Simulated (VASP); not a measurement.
# BaLiF3 (Cmmm) in VASP: notebook, part 2 of 2

VASP 6.6.1. The steps go on from the part before.

**3. Single point, PBEsol (strain +0.0375 x Voigt [0, 0, 0, 1, 0, 0], atoms carried along)**

Input file INCAR:

```
PREC     = Accurate       # precision mode
ENCUT    = 520            # plane-wave cutoff, eV
EDIFF    = 1E-7           # SCF threshold, eV
ISMEAR   = 0              # smearing method
SIGMA    = 0.05           # smearing width, eV
LREAL    = F              # projectors in reciprocal space
LASPH    = T              # aspherical terms in the spheres
NELM     = 100            # most SCF steps
ALGO     = Normal         # electronic algorithm
ISIF     = 2              # what is computed and relaxed
LWAVE    = F              # write WAVECAR
LCHARG   = T              # write CHGCAR
GGA      = PS             # functional
LELF     = T              # ELF
LVHAR    = T            
NBANDS   = 25             # bands
```

Input file KPOINTS:

```
Automatic mesh
0
Gamma
  6 6 6
```

Input file POSCAR:

```
BaLiF3
1.0
    3.9885816400      0.0000000000      0.0000000000
    0.0000000000      3.9885816400      0.0747859057
    0.0000000000      0.0747859057      3.9885816400
Ba Li F
1 1 3
Direct
    0.0000000000      0.0000000000      0.0000000000
    0.5000000000      0.5000000000      0.5000000000
    0.0000000000      0.5000000000      0.5000000000
    0.5000000000      0.5000000000      0.0000000000
    0.5000000000      0.0000000000      0.5000000000
```

Potentials or basis: VASP PAW PBE potentials, release 64 (Ba_sv, Li_sv, F).

On the command line:

```bash
$ cat potpaw_PBE.64/Ba_sv/POTCAR potpaw_PBE.64/Li_sv/POTCAR potpaw_PBE.64/F/POTCAR > POTCAR
$ mpirun -np 1 vasp_std > vasp.out
```

OUTCAR:

```text
PREC = Accurate
   ENCUT = 520
   EDIFF = 1E-7
   ISMEAR = 0
   LREAL = F
   LASPH = T
   NELM = 100
   ISIF = 2
   GGA = PS

 ion  position               nearest neighbor table
   1  0.000  0.000  0.000-   3 2.77   3 2.77   4 2.82   4 2.82   4 2.82   4 2.82   5 2.82   5 2.82
                             5 2.82   5 2.82   3 2.87   3 2.87   2 3.41   2 3.41   2 3.41   2 3.41
   2  0.500  0.500  0.500-   3 1.99   3 1.99   5 1.99   4 1.99   5 1.99   4 1.99   1 3.41   1 3.41
                             1 3.41   1 3.41   1 3.50   1 3.50   1 3.50   1 3.50
   3  0.000  0.500  0.500-   2 1.99   2 1.99   1 2.77   1 2.77   1 2.87   1 2.87
   4  0.500  0.500  0.000-   2 1.99   2 1.99   1 2.82   1 2.82   1 2.82   1 2.82
   5  0.500  0.000  0.500-   2 1.99   2 1.99   1 2.82   1 2.82   1 2.82   1 2.82

  LATTYP: Found a base centered orthorhombic cell.
 ALAT       =     5.5349430078
 B/A-ratio  =     1.0382165605
 C/A-ratio  =     0.7206183757

  Lattice vectors:

 A1 = (   0.0000000000,  -0.0747859057,  -3.9885816400)
 A2 = (   0.0000000000,   3.9885816400,   0.0747859057)
 A3 = (   3.9885816400,   0.0000000000,   0.0000000000)

Analysis of symmetry for initial positions (statically):
=====================================================================
 Subroutine PRICEL returns:
 Original cell was already a primitive cell.

 Routine SETGRP: Setting up the symmetry group for a
 base centered orthorhombic supercell.

 Subroutine GETGRP returns: Found  8 space group operations
 (whereof  8 operations were pure point group operations)
 out of a pool of  8 trial point group operations.

The static configuration has the point symmetry D_2h.

Analysis of symmetry for dynamics (positions and initial velocities):
=====================================================================
 Subroutine PRICEL returns:
 Original cell was already a primitive cell.

 Routine SETGRP: Setting up the symmetry group for a
 base centered orthorhombic supercell.

 Subroutine GETGRP returns: Found  8 space group operations
 (whereof  8 operations were pure point group operations)
 out of a pool of  8 trial point group operations.

The dynamic configuration has the point symmetry D_2h.

 Subroutine INISYM returns: Found  8 space group operations
 (whereof  8 operations are pure point group operations),
 and found     1 'primitive' translations

----------------------------------------------------------------------------------------

                                     Primitive cell

  volume of cell :      63.4312

  direct lattice vectors                    reciprocal lattice vectors
     3.988581640  0.000000000  0.000000000     0.250715691  0.000000000  0.000000000
     0.000000000  3.988581640  0.074785906     0.000000000  0.250803864 -0.004702572
     0.000000000  0.074785906  3.988581640     0.000000000 -0.004702572  0.250803864

  length of vectors
     3.988581640  3.989282696  3.989282696     0.250715691  0.250847946  0.250847946

  position of ions in fractional coordinates (direct lattice)
     0.000000000  0.000000000  0.000000000
     0.500000000  0.500000000  0.500000000
     0.000000000  0.500000000  0.500000000
     0.500000000  0.500000000  0.000000000
     0.500000000  0.000000000  0.500000000

  ion indices of the primitive-cell ions
[... 28 lines left out ...]
 Subroutine IBZKPT returns following result:
 ===========================================

 Found     52 irreducible k-points:

 Following reciprocal coordinates:
            Coordinates               Weight
  0.000000  0.000000  0.000000      1.000000
  0.166667  0.000000  0.000000      2.000000
  0.333333  0.000000  0.000000      2.000000
  0.500000  0.000000  0.000000      1.000000
  0.000000  0.166667  0.000000      4.000000
  0.166667  0.166667  0.000000      8.000000
[... 16 lines left out ...]
  0.333333  0.333333  0.166667      8.000000
  0.500000  0.333333  0.166667      4.000000
 [... further k-points ...]
   k-points           NKPTS =     52   k-points in BZ     NKDIM =     52   number of bands    NBANDS=     25
   number of dos      NEDOS =    301   number of ions     NIONS =      5
   total plane-waves  NPLWV =  27000
   dimension x,y,z NGX =    30 NGY =   30 NGZ =   30
   dimension x,y,z NGXF=    60 NGYF=   60 NGZF=   60
   ions per type =               1   1   3
   NGX,Y,Z   is equivalent  to a cutoff of  12.50, 12.50, 12.50 a.u.
   NGXF,Y,Z  is equivalent  to a cutoff of  25.01, 25.00, 25.00 a.u.
 SYSTEM =  unknown system
   PREC   = accura    normal or accurate (medium, high low for compatibility)
   ISTART =      0    job   : 0-new  1-cont  2-samecut
   ICHARG =      2    charge: 1-file 2-atom 10-const
   ISPIN  =      1    spin polarized calculation?
   LNONCOLLINEAR =      F non collinear calculations
   LSORBIT =      F    spin-orbit coupling
   LASPH  =      T    aspherical Exc in radial PAW
   ENCUT  =  520.0 eV  38.22 Ry    6.18 a.u.   7.42  7.42  7.42*2*pi/ulx,y,z
   NELM   =    100;   NELMIN=  2; NELMDL= -5     # of ELM steps
   EDIFF  = 0.1E-06   stopping-criterion for ELM
   LREAL  =      F    real-space projection
   EDIFFG = 0.1E-05   stopping-criterion for IOM
   NSW    =      0    number of steps for IOM
   IBRION =     -1    ionic relax: 0-MD 1-quasi-New 2-CG
   NFREE  =      0    steps in history (QN), initial steepest desc. (CG)
   ISIF   =      2    stress and relaxation
   ISYM   =      2    0-nonsym 1-usesym 2-fastsym
   POTIM  = 0.5000    time-step for ionic-motion
   TEBEG  =    0.0;   TEEND  =   0.0 temperature during run
   PSTRESS=    0.0 pullay stress
   NELECT =      34.0000    total number of electrons
   NUPDOWN=      -1.0000    fix difference up-down
   EMIN   =  10.00;   EMAX   =-10.00  energy-range for DOS
   EFERMI =   0.00;   METHOD = LEGACY
   ISMEAR =     0;   SIGMA  =   0.05  broadening in eV -4-tet -1-fermi 0-gaus
   EFERMI_NEDOS =   21; number of points for ismear=-14 and -15
   IALGO  =     38    algorithm
   IMIX   =      4    mixing-type and parameters
     AMIX     =   0.40;   BMIX     =  1.00
     AMIX_MAG =   1.60;   BMIX_MAG =  1.00
  volume/ion in A,a.u.               =      12.69        85.61
  Fermi-wavevector in a.u.,A,eV,Ry     =   1.329843  2.513038 24.061647  1.768481
  Thomas-Fermi vector in A             =   2.458974
   LORBIT       =      0    0 simple, 1 ext, 2 COOP (PROOUT), +10 PAW based schemes
   GGA     = PS    functional components
   LHFCALC =     F    Hartree Fock is set to
   AEXX    =    0.0000 exact exchange contribution
   IVDW    =     0    specifies the selected vdW correction
   LEPSILON=     F    determine dielectric tensor
   LRPA    =     F    only Hartree local field effects (RPA)
 non-spin polarized calculation
 Gauss-broadening in eV      SIGMA  =   0.05
  energy-cutoff  :      520.00
  volume of cell :       63.43
 maximum number of plane-waves:      1731
 NGX is ok and might be reduce to    30
   NGX = 15   NGY = 15   NGZ = 15

 number of electron      33.9999937 magnetization

 Free energy of the ion-electron system (eV)
  ---------------------------------------------------
  ext. energy  EPLUGINS =         0.00000000
  ---------------------------------------------------
  free energy    TOTEN  =       -27.49549044 eV

  energy without entropy =      -27.49549044  energy(sigma->0) =      -27.49549044

 E-fermi :  -0.2650     XC(G=0): -10.3777

 val. band max:       -0.5271261518   @ k =   0.0000   0.0000   0.0000
 cond. band min:       5.8797243381   @ k =   0.0000   0.0000   0.0000
 fundamental gap:      6.4068504899
 Fermi energy:        -0.2650463851

 k-point     1 :       0.0000    0.0000    0.0000
  band No.  band energies     occupation
      1     -40.7042      2.00000
      2     -24.1802      2.00000
      3     -20.1307      2.00000
      4     -19.7571      2.00000
      5     -19.7435      2.00000
      6      -9.2030      2.00000
[... 661 lines left out ...]
     24      13.2988      0.00000
     25      14.8114      0.00000

 [... further k-points ...]
[... 5 lines left out ...]
  --------------------------------------------------------------------------------------
  -------------------------------------------------------------------------------------
  Total       -0.3265289     -0.2716779     -0.2716779      0.0000000     -0.7194690      0.0000000
  in kB       -8.2476363     -6.8621794     -6.8621794      0.0000000    -18.1727201      0.0000000
  external PRESSURE =      -7.3239984 kB  Pullay stress =       0.0000000 kB

 VOLUME and BASIS-vectors are now :
 -----------------------------------------------------------------------------
  energy-cutoff  :      520.00
  volume of cell :       63.43
      direct lattice vectors                 reciprocal lattice vectors
     3.988581640  0.000000000  0.000000000     0.250715691  0.000000000  0.000000000
     0.000000000  3.988581640  0.074785906     0.000000000  0.250803864 -0.004702572
     0.000000000  0.074785906  3.988581640     0.000000000 -0.004702572  0.250803864

 POSITION                                       TOTAL-FORCE (eV/Angst)
 -----------------------------------------------------------------------------------
      0.00000      0.00000      0.00000         0.000000      0.000000     -0.000000
      1.99429      2.03168      2.03168         0.000000     -0.000000     -0.000000
      0.00000      2.03168      2.03168         0.000000      0.000000      0.000000
      1.99429      1.99429      0.03739         0.000000     -0.000000     -0.000000
      1.99429      0.03739      1.99429         0.000000      0.000000     -0.000000
 -----------------------------------------------------------------------------------
    total drift:                                0.000000      0.000000     -0.000000

  FREE ENERGIE OF THE ION-ELECTRON SYSTEM (eV)
  ---------------------------------------------------
  free  energy   TOTEN  =       -27.4954904385 eV

  energy  without entropy=      -27.4954904385  energy(sigma->0) =      -27.49549044
```

Wall time 59 s (1 thread of Intel Xeon Platinum 8488C (Sapphire Rapids), shared host); peak memory 0.21 GiB.

Results:

```
Free energy            : -27.4955 eV
Band gap on the k mesh : 6.41 eV, direct
```

Caveat: the cutoff is under 1.25 times the usual one of these potentials, so pressure, stress and relaxed cells hold a basis-set (Pulay) error; the PAW data sets were made with another functional, which shifts forces and pressure a little; spin-orbit coupling is left out, which moves the levels of the heavy elements. A k mesh can miss the band edges.

**4. Single point, PBEsol (strain -0.0750 x Voigt [0, 0, 0, 1, 0, 0], atoms carried along)**

Input file INCAR:

```
PREC = Accurate ; ENCUT = 520
EDIFF = 1E-6 ; ISMEAR = 0
SIGMA = 0.05 ; LREAL = F
LASPH = T ; NELM = 100
ALGO = Normal ; ISIF = 2
LWAVE = F ; LCHARG = F
GGA = PS ; NBANDS = 25
```

Input file KPOINTS:

```
regular mesh
0
Gamma
  6 6 6
```

Changes to POSCAR since step 3:

```diff
@@ -3,4 +3,4 @@
     3.9885816400      0.0000000000      0.0000000000
-    0.0000000000      3.9885816400      0.0747859057
-    0.0000000000      0.0747859057      3.9885816400
+    0.0000000000      3.9885816400     -0.1495718115
+    0.0000000000     -0.1495718115      3.9885816400
 Ba Li F
```

On the command line:

```bash
$ cat potpaw_PBE.64/Ba_sv/POTCAR potpaw_PBE.64/Li_sv/POTCAR potpaw_PBE.64/F/POTCAR > POTCAR
$ mpirun -np 1 vasp_std > vasp.out
```

Wall time 54 s (1 thread of Intel Xeon Platinum 8488C (Sapphire Rapids), shared host); peak memory 0.21 GiB.

Results (log left out):

```yaml
Free_energy: -27.4546 eV
Band_gap_on_the_k_mesh: 6.28 eV, direct
```

Levels at points of the mesh, in eV from the valence-band top:
```csv
k point,band 15,band 16,band 17,band 18,band 19,band 20
"(0.00, 0.00, 0.00)",-0.36,-0.22,0.00,6.28,6.33,7.72
"(0.50, 0.00, 0.00)",-0.94,-0.86,-0.35,7.79,8.25,10.10
"(0.00, 0.50, 0.00)",-0.95,-0.68,-0.67,7.72,8.28,10.01
"(0.50, 0.50, 0.00)",-0.80,-0.43,-0.39,8.55,8.84,10.52
"(0.00, 0.50, 0.50)",-0.73,-0.57,-0.16,8.56,8.91,10.40
"(0.50, 0.50, 0.50)",-0.39,-0.30,-0.13,7.54,7.77,7.89
```

Caveat: the cutoff is under 1.25 times the usual one of these potentials, so pressure, stress and relaxed cells hold a basis-set (Pulay) error; the PAW data sets were made with another functional, which shifts forces and pressure a little; spin-orbit coupling is left out, which moves the levels of the heavy elements. A k mesh can miss the band edges.

**5. Overview**

| cell | gap on the mesh (eV) |
| --- | --- |
| strain +0.0937 x Voigt [0, 0, 0, 1, 0, 0], atoms carried along | 6.20 |
| strain +0.0375 x Voigt [0, 0, 0, 1, 0, 0], atoms carried along | 6.41 |
| strain -0.0750 x Voigt [0, 0, 0, 1, 0, 0], atoms carried along | 6.28 |

Alike in all rows: task single point; level PBEsol; potentials or basis VASP PAW PBE potentials, release 64 (Ba_sv, Li_sv, F); no spin polarisation; k mesh 6 × 6 × 6; cutoff (eV) 520; smearing gaussian 0.05 eV.

Caveats: the cutoff is under 1.25 times the usual one of these potentials, so pressure, stress and relaxed cells hold a basis-set (Pulay) error; the PAW data sets were made with another functional, which shifts forces and pressure a little; spin-orbit coupling is left out, which moves the levels of the heavy elements.

Absolute energies hang on the potentials; compare differences alone.
